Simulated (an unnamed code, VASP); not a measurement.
**SiC (Moissanite 3C) in two plane-wave programs**

Aim: how closely do two programs agree when they are given the same cell, functional and k mesh? The cell is taken from a series of runs on this material, whose earlier steps may have relaxed, scaled, displaced or heated it; both programs get it as it stands.

Program: the unnamed code. Level of theory: plane waves, with VASP 6.6.1 beside it; PBE. Results are calculated unless marked as measured.

## 1. Starting point

The structure is tetragonal, space group I-4m2 (No. 119). Conventional cell: a = 3.128 Å, b = 3.128 Å, c = 4.350 Å, α = 90.00°, β = 90.00°, γ = 90.00°. Nearest to C lie 4 Si at 1.90 Å. Si has 4 C at 1.90 Å nearest. Farther neighbours are not listed.

Coordinates:

```cif
data_structure
_symmetry_space_group_name_H-M 'I-4m2'
_symmetry_Int_Tables_number 119
_cell_length_a 3.1279
_cell_length_b 3.1279
_cell_length_c 4.3502
_cell_angle_alpha 90.000
_cell_angle_beta 90.000
_cell_angle_gamma 90.000
_cell_volume 42.56
loop_
_atom_site_label
_atom_site_type_symbol
_atom_site_symmetry_multiplicity
_atom_site_Wyckoff_symbol
_atom_site_fract_x
_atom_site_fract_y
_atom_site_fract_z
_atom_site_occupancy
C1 C 2 d 0.50000 0.00000 0.25000 1
Si1 Si 2 a 0.00000 0.00000 0.00000 1
```

## 2. The unnamed code: zone-centre phonons, PBE, pair 1

The unnamed code runs on its PAW soft_1 files.

Second derivatives magnify differences that forces hide, and they need a tight electronic threshold.

Input file input.yaml:

```yaml
crystal:
  lattice:
    - [0.0, 2.2117549394, 2.1751149095]
    - [2.2117549394, 0.0, 2.1751149095]
    - [2.2117549394, 2.2117549394, 0.0]
  atoms:
    - { symbol: C, position: [0.75, 0.75, 0.75] }
    - { symbol: Si, position: [0.0, 0.0, 0.0] }
kpoints:
  mp_grid: { grid: [12, 12, 12] }
hamiltonian:
  xc: pbe
  pseudopotentials: { kind: paw, paw: { folder: soft_1 } }
scf:
  occupations: { method: fixed }
output:
  eigenvalues: true
phonons:
  method: dfpt
  dielectric: true
  rigid_motions: translations
```

On the command line:

```
$ dft run input.yaml --threads 4 --pin off --max-ram 10240MiB --backend cpu --events-out ev --progress --plain --runs-dir out
```

Numbers of over 12 decimals in the logs are rounded to 6 here.

The log of the run:

```text
Engine: dft, aarch64-unknown-linux-gnu
Pseudopotentials: kind: paw
Pseudopotential: C, paw, valence charge 4, recommended cutoff 420 eV (normal), soft_1/C.paw
Pseudopotential: Si, paw, valence charge 4, recommended cutoff 420 eV (normal), soft_1/Si.paw
Functional definition: PBE
  parameter kappa = 0.804
  parameter beta = 0.066725
  exchange = pbe_x(kappa = kappa, mu = beta*pi^2/3)
  correlation = pbe_c(beta = beta)
Crystal: 2 atoms, lattice volume = 21.281 Å³
Basis set: ecut = 420 eV, 411 PW (Γ), exchange–correlation on 48×48×48 points (8 copies of the dense FFT grid, shifted against one another)
Bands: 8, of which v1, the nominal top of the filled ones, is band 4 counted from 1 (3 counted from 0)
Symmetry: 8 space group operations
k-points: 868 of 1728 (irreducible under 1 space group operation, time reversal used)
Non-local potential: C, projectors of the file, l = 0: 2, l = 1: 2, l = 2: 1
Non-local potential: Si, projectors of the file, l = 0: 2, l = 1: 2, l = 2: 1
PAW form: soft (Blöchl's): semilocal exchange-correlation on the pseudo side does not see the compensation charge
PAW one-centre angular grid: C, 110 points (default); XC on 64 Gauss nodes
PAW one-centre angular grid: Si, 110 points (default); XC on 64 Gauss nodes
Initial density: superposition of atomic densities (chi_scale 0.1, normalization cell, long waves kept (reshape's long-wave potential 0.00 eV rms))
Initial wavefunctions: pseudopotential atomic-orbital guess
Functional: x = pbe(κ = 0.804, μ = 0.219515), c = pbe(β = 0.066725)
SCF iter   1: F=—  HF=-888.578192 eV  |F-HF|=—  |Δ(HF+E_count)|=         —  Δρ=1.33e-1  dr2=4.67e0  ethr=3.10e-3  ⟨swp⟩=4.6  Hψ=48240  notcnv=0  defer=868
preconditioner: auto → none  [insulator: Δε(μ)=3.079 eV  Ē_g=14.452 eV  n_scr=0 (ndim 8)  ℏωp=22.8 eV  f_vac=0.000  ε∞_Penn≈3.5]
SCF iter   2: F=—  HF=-887.242952 eV  |F-HF|=—  |Δ(HF+E_count)|=    1.34e0  Δρ=4.99e-2  dr2=3.44e-1  ethr=3.10e-3  ⟨swp⟩=3.0  Hψ=22266  notcnv=0  defer=1680
SCF iter   3: F=—  HF=-887.159379 eV  |F-HF|=—  |Δ(HF+E_count)|=   8.36e-2  Δρ=1.97e-2  dr2=4.33e-2  ethr=3.10e-3  ⟨swp⟩=2.3  Hψ=12567  notcnv=0  defer=1682
SCF iter   4: F=—  HF=-887.157348 eV  |F-HF|=—  |Δ(HF+E_count)|=   2.03e-3  Δρ=1.29e-3  dr2=2.47e-4  ethr=5.41e-4  ⟨swp⟩=2.0  Hψ=8688  notcnv=0  defer=1728
SCF iter   5: F=—  HF=-887.157469 eV  |F-HF|=—  |Δ(HF+E_count)|=   1.21e-4  Δρ=2.33e-4  dr2=3.84e-6  ethr=3.09e-6  ⟨swp⟩=2.4  Hψ=11950  notcnv=0  defer=1722
SCF iter   6: F=—  HF=-887.157476 eV  |F-HF|=—  |Δ(HF+E_count)|=   6.51e-6  Δρ=6.52e-5  dr2=4.53e-7  ethr=4.80e-8  ⟨swp⟩=2.0  Hψ=10412  notcnv=0  defer=75
SCF iter   7: F=—  HF=-887.157476 eV  |F-HF|=—  |Δ(HF+E_count)|=   2.03e-7  Δρ=9.49e-6  dr2=9.57e-9  ethr=5.66e-9  ⟨swp⟩=2.0  Hψ=9722  notcnv=0  defer=4
SCF iter   8: F=-887.157476 eV  HF=-887.157476 eV  |F-HF|=3.64e-12  |Δ(HF+E_count)|=   1.51e-9  Δρ=6.25e-7  dr2=4.30e-11  ethr=1.25e-12  ⟨swp⟩=6.6  Hψ=51233  notcnv=0
SCF 1 converged in 8 iterations: F = -887.157476 eV  dr2 = 4.30e-11
  greatest PAW one-centre occupation: 0.644 electrons in one spin orbital (limit 2), on the C atom at site 0 (counted from 0), in its partial waves of l = 0
NSCF: frozen V_eff on 3 k-points
DFPT response loops at Γ: preconditioner auto → none (the input reference at scf.mixing.eps_inf says where Resta's filter doesn't serve); β = 0.50; Broyden in place of MSR1
── the response to a field inside a basis, on 12×12×12 k-points: an SCF that follows is theirs, and a resumed run solves both again ──
Bands: 5, of which v1, the nominal top of the filled ones, is band 4 counted from 1 (3 counted from 0)
k-points: 468 of 1728 (irreducible under 2 space group operations, time reversal used)
Initial density: handed on by an earlier stage of this run
Initial wavefunctions: pseudopotential atomic-orbital guess (no wavefunctions were taken with the density)
Eigensolver: Dense (468 Hₖ)
SCF iter   1: F=—  HF=-887.157897 eV  |F-HF|=—  |Δ(HF+E_count)|=         —  Δρ=1.80e-4  dr2=9.13e-7  ethr=1.00e-1
preconditioner: auto → none  [insulator: Δε(μ)=1.392 eV  Ē_g=10.531 eV  n_scr=0 (ndim 8)  ℏωp=22.8 eV  f_vac=0.000  ε∞_Penn≈5.7]
SCF iter   2: F=—  HF=-887.157900 eV  |F-HF|=—  |Δ(HF+E_count)|=   2.23e-6  Δρ=9.16e-5  dr2=2.46e-7  ethr=1.14e-8
SCF iter   3: F=-887.157901 eV  HF=-887.157901 eV  |F-HF|=3.78e-8  |Δ(HF+E_count)|=   8.18e-7  Δρ=1.99e-5  dr2=6.58e-8  ethr=3.07e-9
SCF 1 converged in 3 iterations: F = -887.157901 eV  dr2 = 6.58e-8
DFPT response loops at Γ: mixed as the last ones told, above
SCF converged after 8 iterations
Free energy (F): -887.157476 eV
Harris-Foulkes:  -887.157476 eV  (|F-HF|=3.64e-12)
Internal energy: -887.157476 eV  (E = F + TS)
E sigma→0 (E₀):  -887.157476 eV
Fermi energy:    9.205516 eV
--- Per-component energies (eV) ---
  E_band       = 26.469697
  E_kinetic    = 131.866392
  E_local      = -97.182377  (includes V_loc(G=0)·N_el)
  E_nonlocal   = 44.880619
  E_hartree    = 32.102218
  E_xc         = -105.164919
  E_vxc        = -108.041193  (∫ρ·V_xc dr)
  E_paw        = -611.514523  (= ΣΔE_a)
  E_vpaw       = -9.258234  (= ΣTr[D̂ρ^β])
  E_aug_tail   = 0.000054  (compensation charges beyond the density's cutoff)
  E_ewald      = -282.144940
  E_smearing   = -0.000000  (= −TS)
  E_closure    = 0.000000  (closes the sum)
  Σ components = -887.157476   (vs F -887.157476, Δ=0.00e0)
--- Band table (eV; the first three rows and the last of 868) ---
  k-point 0: bands = ["-6.0570", "9.0959", "9.0959", "9.2055", "15.0093", "16.2160", "16.2626", "16.2626"]
  k-point 1: bands = ["-5.9242", "8.4033", "8.9961", "9.0827", "15.2789", "16.3371", "16.4301", "16.4440"]
  k-point 2: bands = ["-5.5300", "6.7783", "8.7490", "8.8592", "15.2015", "16.7444", "16.7637", "17.2236"]
  k-point 867: bands = ["-2.5926", "0.7447", "7.9870", "8.1810", "14.2829", "16.1272", "16.3909", "19.0184"]
--- Phonons (Γ-DFPT): 4 representative perturbations + reference, on 868 of 1728 k-points (Σ response iterations 12) ---
  k mesh reduced under 1 symmetry operation, with k and −k counted as one. Each operation leaves every solved perturbation unchanged. A smaller set is not considered because the run solves the response to a homogeneous field
  ASR residual: 3.248e-4 → 0.000e0 eV/Å²; symmetrization residual: 5.573e-7 eV/Å²
  ASR residual per site (eV/Å²): 3.25e-4 1.79e-4
  Γ frequencies (cm⁻¹): 0.00 0.00 0.00 761.70 763.89 763.89
  ε∞ (high-frequency dielectric tensor):
        7.067700    -0.000000     0.000000
       -0.000000     7.067700     0.000000
        0.000000     0.000000     6.995026
  ε⁰ (static dielectric tensor: ions relaxed, cell fixed):
       10.515956    -0.000000     0.000000
       -0.000000    10.515956    -0.000000
        0.000000    -0.000000    10.368221
  ε⁰ − ε∞ (ionic part):
        3.448255    -0.000000     0.000000
       -0.000000     3.448255    -0.000000
        0.000000    -0.000000     3.373195
  softest optical mode at Γ: 761.70 cm⁻¹; the repairs (sum rule, projections) moved no ω² at Γ by more than (2.73 cm⁻¹)²
  Born effective charges Z* (e; rows j = field, columns β = displacement):
    site 0:
        -2.70577    0.00000    0.00000
         0.00000   -2.70577   -0.00000
        -0.00000   -0.00000   -2.66846
    site 1:
         2.70577   -0.00000   -0.00000
        -0.00000    2.70577    0.00000
         0.00000    0.00000    2.66846
  Z* charge neutrality: 6.640e-4 e pre-enforcement
  solved inside a basis spanned on kpoints, on 12×12×12 k-points, its susceptibility summed on 16×16×16: ε∞ is read to err by 2.0e-2, Z* by 9.2e-3 e (field_mesh: kpoints solves on kpoints); Z* is corrected for what the basis lacks
  optical modes at Γ without the LO–TO term, one row a degenerate level:
      ω (cm⁻¹)  modes    IR ((D/Å)²/amu)
        761.70      1            19.5268
        763.89      2            40.1533
  optical modes at Γ + LO–TO along q̂ = [1.0000, 0.0000, 0.0000]:
      ω (cm⁻¹)  modes    IR ((D/Å)²/amu)
        761.70      1            19.5268
        763.89      1            20.0766
        931.79      1            20.0766
  optical modes at Γ + LO–TO along q̂ = [0.0000, 1.0000, 0.0000]:
      ω (cm⁻¹)  modes    IR ((D/Å)²/amu)
        761.70      1            19.5268
        763.89      1            20.0766
        931.79      1            20.0766
  optical modes at Γ + LO–TO along q̂ = [0.0000, 0.0000, 1.0000]:
      ω (cm⁻¹)  modes    IR ((D/Å)²/amu)
        763.89      2            40.1533
        927.34      1            19.5268
```

The job ended after 34 s (4 threads of Arm Neoverse V1, shared host; peak memory 0.94 GiB).

[end of part 1 of 3]

[Lines on the potential files, build, host, timing and source positions are cut from VASP's logs without a mark.]

[Logs are printed without paths, hosts, clocks, repeated set-up lines and the standing remarks that a program may print on its own settings, such as how far it seeks lower states.]

[Hosts, paths, dates, database ids (printed as entryN), source tags and the programs' standing remarks are cut or masked in the printed files.]

[VASP runs that did not converge can be left out without a line of their own.]
